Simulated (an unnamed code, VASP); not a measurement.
# BH3O3: VASP beside the unnamed code, part 2 of 2

Wanted: the spread between two codes on one cell, functional and k mesh.  The cell is taken from a series of runs on this material, whose earlier steps may have relaxed or scaled it; both programs get it as it stands.

VASP 6.6.1 and the unnamed code.

So far: The starting structure; the unnamed code: relaxation, PBE with D3(BJ).

## Step 3: VASP: single point, PBE with D3(BJ)

Level of this step: PBE with D3(BJ); plane waves and PAW (O, B, H) (VASP).

The same cell, functional, mesh and smearing now go to VASP, with its own data sets and cutoff.

Lines of VASP's logs that name or quote its potential files are left out.

INCAR

```
SYSTEM = BH3O3
PREC = Accurate
ENCUT = 520
EDIFF = 1E-06
NELM = 120
ISMEAR = -1
SIGMA = 0.05
LREAL = .FALSE.
ALGO = Normal
GGA = PE
IVDW = 12
NBANDS = 68
LORBIT = 11
LWAVE = .FALSE.
LCHARG = .FALSE.
ISIF = 2
LASPH = .TRUE.
GGA_COMPAT = .FALSE.
EFERMI = MIDGAP
KPAR = 4
```

POSCAR

```
BH3O3
1.0
    6.5700000000      0.0000000000      0.0000000000
    1.6732480000      6.8485580000      0.0000000000
    1.3657310000      3.2950070000      6.0811360000
O B H
12 4 12
Direct
    0.2499999427      0.1250000110      0.3329999526
    0.7499999192      0.8750000682      0.6669998829
    0.2500000037      0.1249999757      0.6649999276
    0.7500000475      0.8749999574      0.3349999079
    0.2499999560      0.4580000284      0.3319999750
    0.7499998918      0.5419999716      0.6680000250
    0.2500000200      0.3470000936      0.8889998513
    0.7499999940      0.6529999855      0.1109999842
    0.2499999121      0.6810000551      0.5549999211
    0.7499999497      0.3190000241      0.4449999145
    0.2500000163      0.6810000295      0.8879998737
    0.7499999977      0.3190000496      0.1119999618
    0.2500000269      0.2360000699      0.4449999145
    0.7499999871      0.7640000092      0.5549999211
    0.2500000353      0.5690000715      0.7779998671
    0.7499999788      0.4310000076      0.2219999684
    0.2500000690      0.2359999397      0.1109999842
    0.7499999822      0.7639999934      0.8889998513
    0.2499999586      0.2360000054      0.7739999566
    0.7499998892      0.7639999946      0.2260000434
    0.2499999274      0.9030000330      0.4439999369
    0.7499999344      0.0970000461      0.5559998987
    0.2499999481      0.5689999121      0.4410000039
    0.7499999369      0.4309999419      0.5589999961
    0.2499999225      0.9030000172      0.7779998671
    0.7499999393      0.0970000619      0.2219999684
    0.2500000163      0.5689999766      0.1119999618
    0.7500000349      0.4309999565      0.8879998737
```

KPOINTS

```
Automatic mesh
0
Gamma
3 3 3
0 0 0
```

PAW data sets: O, B and H (PBE family, release 64).

Launch:

```bash
$ mpirun -np 4 vasp_std
```

Numbers of over 12 decimals in the logs are rounded to 6 here.

Output:

```text
[banner, memory and clock lines left out]
running    4 mpi-ranks, on    1 nodes
 distrk:  each k-point on    1 cores,    4 groups
 distr:  one band on    1 cores,    1 groups

 POSCAR found type information on POSCAR O B H
 POSCAR found :  3 types and      28 ions
|                                                                             |
|               ----> ADVICE to this user running VASP <----                  |
|                                                                             |
|     You have a (more or less) 'large supercell' and for larger cells it     |
|     might be more efficient to use real-space projection operators.         |
|     Therefore, try LREAL= Auto in the INCAR file.                           |
|     Mind: For very accurate calculation, you might also keep the            |
|     reciprocal projection scheme (i.e. LREAL=.FALSE.).                      |
|                                                                             |

 LDA part: xc-table for (Slater+PW92), standard interpolation
 POSCAR, INCAR and KPOINTS ok, starting setup
 FFT: planning ... GRIDC
 FFT: planning ... GRID_SOFT
 FFT: planning ... GRID
 WAVECAR not read
 entering main loop
       N       E                     dE             d eps       ncg     rms          rms(c)
DAV:   1     0.592471984978E+03    0.59247E+03   -0.48679E+04  1904   0.128E+03
DAV:   2    -0.122304133188E+03   -0.71478E+03   -0.68899E+03  2424   0.303E+02
DAV:   3    -0.176549289791E+03   -0.54245E+02   -0.53826E+02  2336   0.871E+01
DAV:   4    -0.177352682864E+03   -0.80339E+00   -0.80080E+00  2384   0.116E+01
DAV:   5    -0.177367696544E+03   -0.15014E-01   -0.14996E-01  2324   0.151E+00    0.228E+01
DAV:   6    -0.164501953395E+03    0.12866E+02   -0.39857E+01  2168   0.250E+01    0.822E+00
DAV:   7    -0.164229864066E+03    0.27209E+00   -0.16442E+00  2384   0.524E+00    0.499E+00
DAV:   8    -0.164171259368E+03    0.58605E-01   -0.49452E-01  2304   0.311E+00    0.750E-01
DAV:   9    -0.164174998700E+03   -0.37393E-02   -0.71535E-02  2208   0.111E+00    0.292E-01
DAV:  10    -0.164177167011E+03   -0.21683E-02   -0.44376E-03  2112   0.294E-01    0.130E-01
DAV:  11    -0.164177823023E+03   -0.65601E-03   -0.16782E-03  2080   0.193E-01    0.686E-02
DAV:  12    -0.164177692810E+03    0.13021E-03   -0.32833E-04  2248   0.920E-02    0.167E-02
DAV:  13    -0.164177668448E+03    0.24361E-04   -0.62021E-05  2208   0.325E-02    0.145E-02
DAV:  14    -0.164177658453E+03    0.99957E-05   -0.72867E-06  2184   0.204E-02    0.574E-03
DAV:  15    -0.164177657146E+03    0.13066E-05   -0.52009E-06  2200   0.989E-03    0.265E-03
DAV:  16    -0.164177657213E+03   -0.66688E-07   -0.49700E-07  1664   0.368E-03
   1 F= -.16594166E+03 E0= -.16594166E+03  d E =-.861496E-22
```

Parts of OUTCAR (step 3):

```text
ion  position               nearest neighbor table
   1  0.250  0.125  0.333-  17 1.36  21 1.36  13 1.36
   2  0.750  0.875  0.667-  18 1.36  22 1.36  14 1.36
   3  0.250  0.125  0.665-  13 1.34  19 1.34  25 1.36
   4  0.750  0.875  0.335-  20 1.34  14 1.34  26 1.36
   5  0.250  0.458  0.332-  23 1.34  27 1.34  13 1.36
   6  0.750  0.542  0.668-  28 1.34  24 1.34  14 1.36
   7  0.250  0.347  0.889-  15 1.36  17 1.36  19 1.38
   8  0.750  0.653  0.111-  16 1.36  18 1.36  20 1.38
   9  0.250  0.681  0.555-  21 1.36  15 1.36  23 1.38
  10  0.750  0.319  0.445-  22 1.36  16 1.36  24 1.38
  11  0.250  0.681  0.888-  15 1.36  25 1.36  27 1.37
  12  0.750  0.319  0.112-  16 1.36  26 1.36  28 1.37
  13  0.250  0.236  0.445-   3 1.34   5 1.36   1 1.36
  14  0.750  0.764  0.555-   4 1.34   6 1.36   2 1.36
  15  0.250  0.569  0.778-   7 1.36  11 1.36   9 1.36
  16  0.750  0.431  0.222-   8 1.36  12 1.36  10 1.36
  17  0.250  0.236  0.111-   1 1.36   7 1.36
  18  0.750  0.764  0.889-   2 1.36   8 1.36
  19  0.250  0.236  0.774-   3 1.34   7 1.38
  20  0.750  0.764  0.226-   4 1.34   8 1.38
  21  0.250  0.903  0.444-   9 1.36   1 1.36
  22  0.750  0.097  0.556-   2 1.36  10 1.36
  23  0.250  0.569  0.441-   5 1.34   9 1.38
  24  0.750  0.431  0.559-   6 1.34  10 1.38
  25  0.250  0.903  0.778-  11 1.36   3 1.36
  26  0.750  0.097  0.222-  12 1.36   4 1.36
  27  0.250  0.569  0.112-   5 1.34  11 1.37
  28  0.750  0.431  0.888-   6 1.34  12 1.37

  LATTYP: Found a triclinic cell.
 ALAT       =    12.3426186550
 B/A-ratio  =     0.7012881595
 C/A-ratio  =     1.5112309861
 COS(alpha) =     0.0052299737
 COS(beta)  =     0.5433930702
 COS(gamma) =     0.8310030588

 Subroutine GETGRP returns: Found  2 space group operations
 (whereof  2 operations were pure point group operations)

The static configuration has the point symmetry S_2 .

 Found     14 irreducible k-points:

   k-points           NKPTS =     14   k-points in BZ     NKDIM =     14   number of bands    NBANDS=     68

   dimension x,y,z NGX =    50 NGY =   54 NGZ =   54
   dimension x,y,z NGXF=   100 NGYF=  108 NGZF=  108

   ENCUT  =  520.0 eV  38.22 Ry    6.18 a.u.  12.22 13.11 13.11*2*pi/ulx,y,z

   NELECT =      96.0000    total number of electrons

 k-points in reciprocal lattice and weights: Automatic mesh
   0.00000000  0.00000000  0.00000000       0.037
   0.33333333  0.00000000 -0.00000000       0.074
   0.00000000  0.33333333  0.00000000       0.074
   0.33333333  0.33333333 -0.00000000       0.074
  -0.33333333  0.33333333  0.00000000       0.074
   0.00000000  0.00000000  0.33333333       0.074
   0.33333333  0.00000000  0.33333333       0.074
  -0.33333333  0.00000000  0.33333333       0.074
   0.00000000  0.33333333  0.33333333       0.074
[...]
0.33333333 -0.33333333  0.33333333       0.074
  -0.33333333 -0.33333333  0.33333333       0.074

 average (electrostatic) potential at core
       1 -76.0018       2 -76.0018       3 -76.1796       4 -76.1797       5 -76.1979
       6 -76.1979       7 -75.9690       8 -75.9691       9 -75.9625      10 -75.9625
      11 -76.0074      12 -76.0074      13 -33.3524      14 -33.3524      15 -33.2431
      16 -33.2431      17 -37.6037      18 -37.6037      19 -37.6770      20 -37.6770
      21 -37.6065      22 -37.6065      23 -37.6877      24 -37.6876      25 -37.6948
      26 -37.6948      27 -37.6982      28 -37.6982

 E-fermi :   0.2917

 k-point     1 :       0.0000    0.0000    0.0000
  band No.  band energies     occupation
    ...
     44      -2.6679      2.00000
     45      -2.6136      2.00000
     46      -2.6002      2.00000
     47      -2.1758      2.00000
     48      -2.1633      2.00000
     49       2.7468      0.00000
     50       4.4779      0.00000
     51       5.7631      0.00000
     52       5.8446      0.00000
     53       5.8676      0.00000
    ...

 k-point     2 :       0.3333    0.0000   -0.0000
  band No.  band energies     occupation
    ...
     44      -2.7266      2.00000
     45      -2.6472      2.00000
     46      -2.6106      2.00000
     47      -2.1727      2.00000
     48      -2.1664      2.00000
     49       3.2416      0.00000
     50       4.1081      0.00000
     51       5.6053      0.00000
     52       5.6391      0.00000
     53       5.9966      0.00000
    ...

 k-point     3 :       0.0000    0.3333    0.0000
  band No.  band energies     occupation
    ...
     44      -2.8111      2.00000
     45      -2.7798      2.00000
     46      -2.6631      2.00000
     47      -2.6266      2.00000
     48      -2.5361      2.00000
     49       3.5864      0.00000
     50       4.9268      0.00000
     51       5.3407      0.00000
     52       5.9649      0.00000
     53       6.0299      0.00000
    ...

 Edisp (eV)   -1.76400

  Total      -2.16842   -25.16988   -25.43846    -6.13592     0.33477    -2.22051
  in kB     -12.69711  -147.38133  -148.95403   -35.92864     1.96025   -13.00209
  external pressure =     -103.01 kB  Pullay stress =        0.00 kB

  energy-cutoff  :      520.00
  volume of cell :      273.62
      direct lattice vectors                 reciprocal lattice vectors
     6.570000000  0.000000000  0.000000000     0.152207002 -0.037187399 -0.014033740
     1.673248000  6.848558000  0.000000000     0.000000000  0.146016139 -0.079117488
     1.365731000  3.295007000  6.081136000     0.000000000  0.000000000  0.164442959

 POSITION                                       TOTAL-FORCE (eV/Angst)
 -----------------------------------------------------------------------------------
      2.30644      1.95331      2.02502        -0.678029     -2.290115     -1.384458
      7.30253      8.19026      4.05612         0.678029      2.290115      1.384458
      2.75987      3.04725      4.04395         0.324356      0.198765      3.461350
      6.84911      7.09631      2.03718        -0.324356     -0.198765     -3.461350
      2.86227      4.23058      2.01894         0.538700      2.776118     -1.453889
      6.74671      5.91298      4.06220        -0.538700     -2.776118      1.453889
      3.43725      5.30571      5.40613        -0.444279     -2.494638      1.401649
      6.17173      4.83785      0.67501         0.444279      2.494638     -1.401649
      3.53996      6.49260      3.37503        -0.284054      0.016632     -2.854127
      6.06902      3.65097      2.70611         0.284054     -0.016632      2.854127
      3.99475      7.58983      5.40005         0.803878      2.569452      1.540610
      5.61423      2.55373      0.68109        -0.803878     -2.569452     -1.540610
      2.64514      3.08254      2.70611        -0.222957     -0.364897     -0.565028
      6.96384      7.06103      3.37503         0.222957      0.364897      0.565028
      3.65712      6.46034      4.73112         0.045838     -0.006868     -0.210164
      5.95186      3.68322      1.35001        -0.045838      0.006868      0.210164
      2.18898      1.98200      0.67501        -0.017491     -0.110618     -0.024037
      7.42000      8.16156      5.40613         0.017491      0.110618      0.024037
      3.09446      4.16659      4.70680        -0.027654     -0.150762      0.124649
      6.51452      5.97697      1.37434         0.027654      0.150762     -0.124649
      3.75983      7.64723      2.70002        -0.033348     -0.063272     -0.074137
      5.84915      2.49633      3.38111         0.033348      0.063272      0.074137
      3.19687      5.34993      2.68178         0.003731     -0.014473     -0.082960
      6.41211      4.79364      3.39936        -0.003731      0.014473      0.082960
      4.21598      8.74776      4.73112        -0.017981     -0.120903      0.097295
      5.39300      1.39580      1.35001         0.017981      0.120903     -0.097295
      2.74754      4.26587      0.68109         0.001640      0.080556     -0.032588
      6.86144      5.87769      5.40005        -0.001640     -0.080556      0.032588
 -----------------------------------------------------------------------------------
    total drift:                                0.004191      0.001267      0.005530

  FREE ENERGIE OF THE ION-ELECTRON SYSTEM (eV)
  ---------------------------------------------------
  free  energy   TOTEN  =      -165.9416594108 eV

  energy  without entropy=     -165.9416594108  energy(sigma->0) =     -165.94165941

 total charge
# of ion       s       p       d       tot
------------------------------------------
    1        1.543   3.591   0.000   5.133
    2        1.543   3.591   0.000   5.133
    3        1.544   3.603   0.000   5.147
    4        1.544   3.603   0.000   5.147
    5        1.543   3.598   0.000   5.140
    6        1.543   3.598   0.000   5.140
    7        1.543   3.589   0.000   5.132
    8        1.543   3.589   0.000   5.132
    9        1.543   3.587   0.000   5.130
   10        1.543   3.587   0.000   5.130
   11        1.543   3.592   0.000   5.135
   12        1.543   3.592   0.000   5.135
   13        0.756   1.522   0.000   2.278
   14        0.756   1.522   0.000   2.278
   15        0.752   1.508   0.000   2.260
   16        0.752   1.508   0.000   2.260
   17        0.367   0.051   0.000   0.418
   18        0.367   0.051   0.000   0.418
   19        0.365   0.049   0.000   0.414
   20        0.365   0.049   0.000   0.414
   21        0.367   0.051   0.000   0.418
   22        0.367   0.051   0.000   0.418
   23        0.365   0.049   0.000   0.414
   24        0.365   0.049   0.000   0.414
   25        0.366   0.050   0.000   0.416
   26        0.366   0.050   0.000   0.416
   27        0.367   0.051   0.000   0.417
   28        0.367   0.051   0.000   0.417
--------------------------------------------------
tot         25.924  49.782   0.000  75.706

[... 3 further parts left out ...]
```

The gap is read on the k-mesh alone, so it is an upper bound where the band edges lie off the mesh.

## Step 4: Comparison

Known differences besides the PAW data sets themselves: the cutoff is 420 eV in the unnamed code and 520 eV in VASP. Total energies have different zeros and are not compared.

Forces on 10 of the 28 atoms, picked by the larger force of the two programs (eV/Å; atoms numbered as in POSCAR):

| atom | unnamed code x, y, z | VASP x, y, z |
| --- | --- | --- |
| O3 | 0.319, 0.203, 3.395 | 0.324, 0.199, 3.461 |
| O4 | -0.319, -0.203, -3.395 | -0.324, -0.199, -3.461 |
| O5 | 0.528, 2.720, -1.418 | 0.539, 2.776, -1.454 |
| O6 | -0.528, -2.720, 1.418 | -0.539, -2.776, 1.454 |
| O7 | -0.433, -2.435, 1.368 | -0.444, -2.495, 1.402 |
| O8 | 0.433, 2.435, -1.368 | 0.444, 2.495, -1.402 |
| O9 | -0.277, 0.016, -2.783 | -0.284, 0.017, -2.854 |
| O10 | 0.277, -0.016, 2.783 | 0.284, -0.017, 2.854 |
| O11 | 0.786, 2.513, 1.506 | 0.804, 2.569, 1.541 |
| O12 | -0.786, -2.513, -1.506 | -0.804, -2.569, -1.541 |

The forces differ by 27 meV/Å r.m.s., which is 2.3 % of the r.m.s. force of 1.16 eV/Å (both taken over all components).

## Step 5: Results

| Item | Value |
| --- | --- |
| r.m.s. force difference (single point, PBE with D3(BJ)) | 2.3 % of the r.m.s. force |

The r.m.s. force difference is 2.3 % of the r.m.s. force (single point, PBE with D3(BJ)), within the 3 % picked in this series as the mark of a large difference. 1 further run on this material is not shown. Differences of this kind measure data sets and numerical settings, not the functional's error against experiment.

[Lines on the potential files, build, host, timing and source positions are cut from VASP's logs without a mark.]

[Logs are printed without paths, hosts, clocks, repeated set-up lines and the standing remarks that a program may print on its own settings, such as how far it seeks lower states.]

[Hosts, paths, dates, database ids (printed as entryN), source tags and the programs' standing remarks are cut or masked in the printed files.]
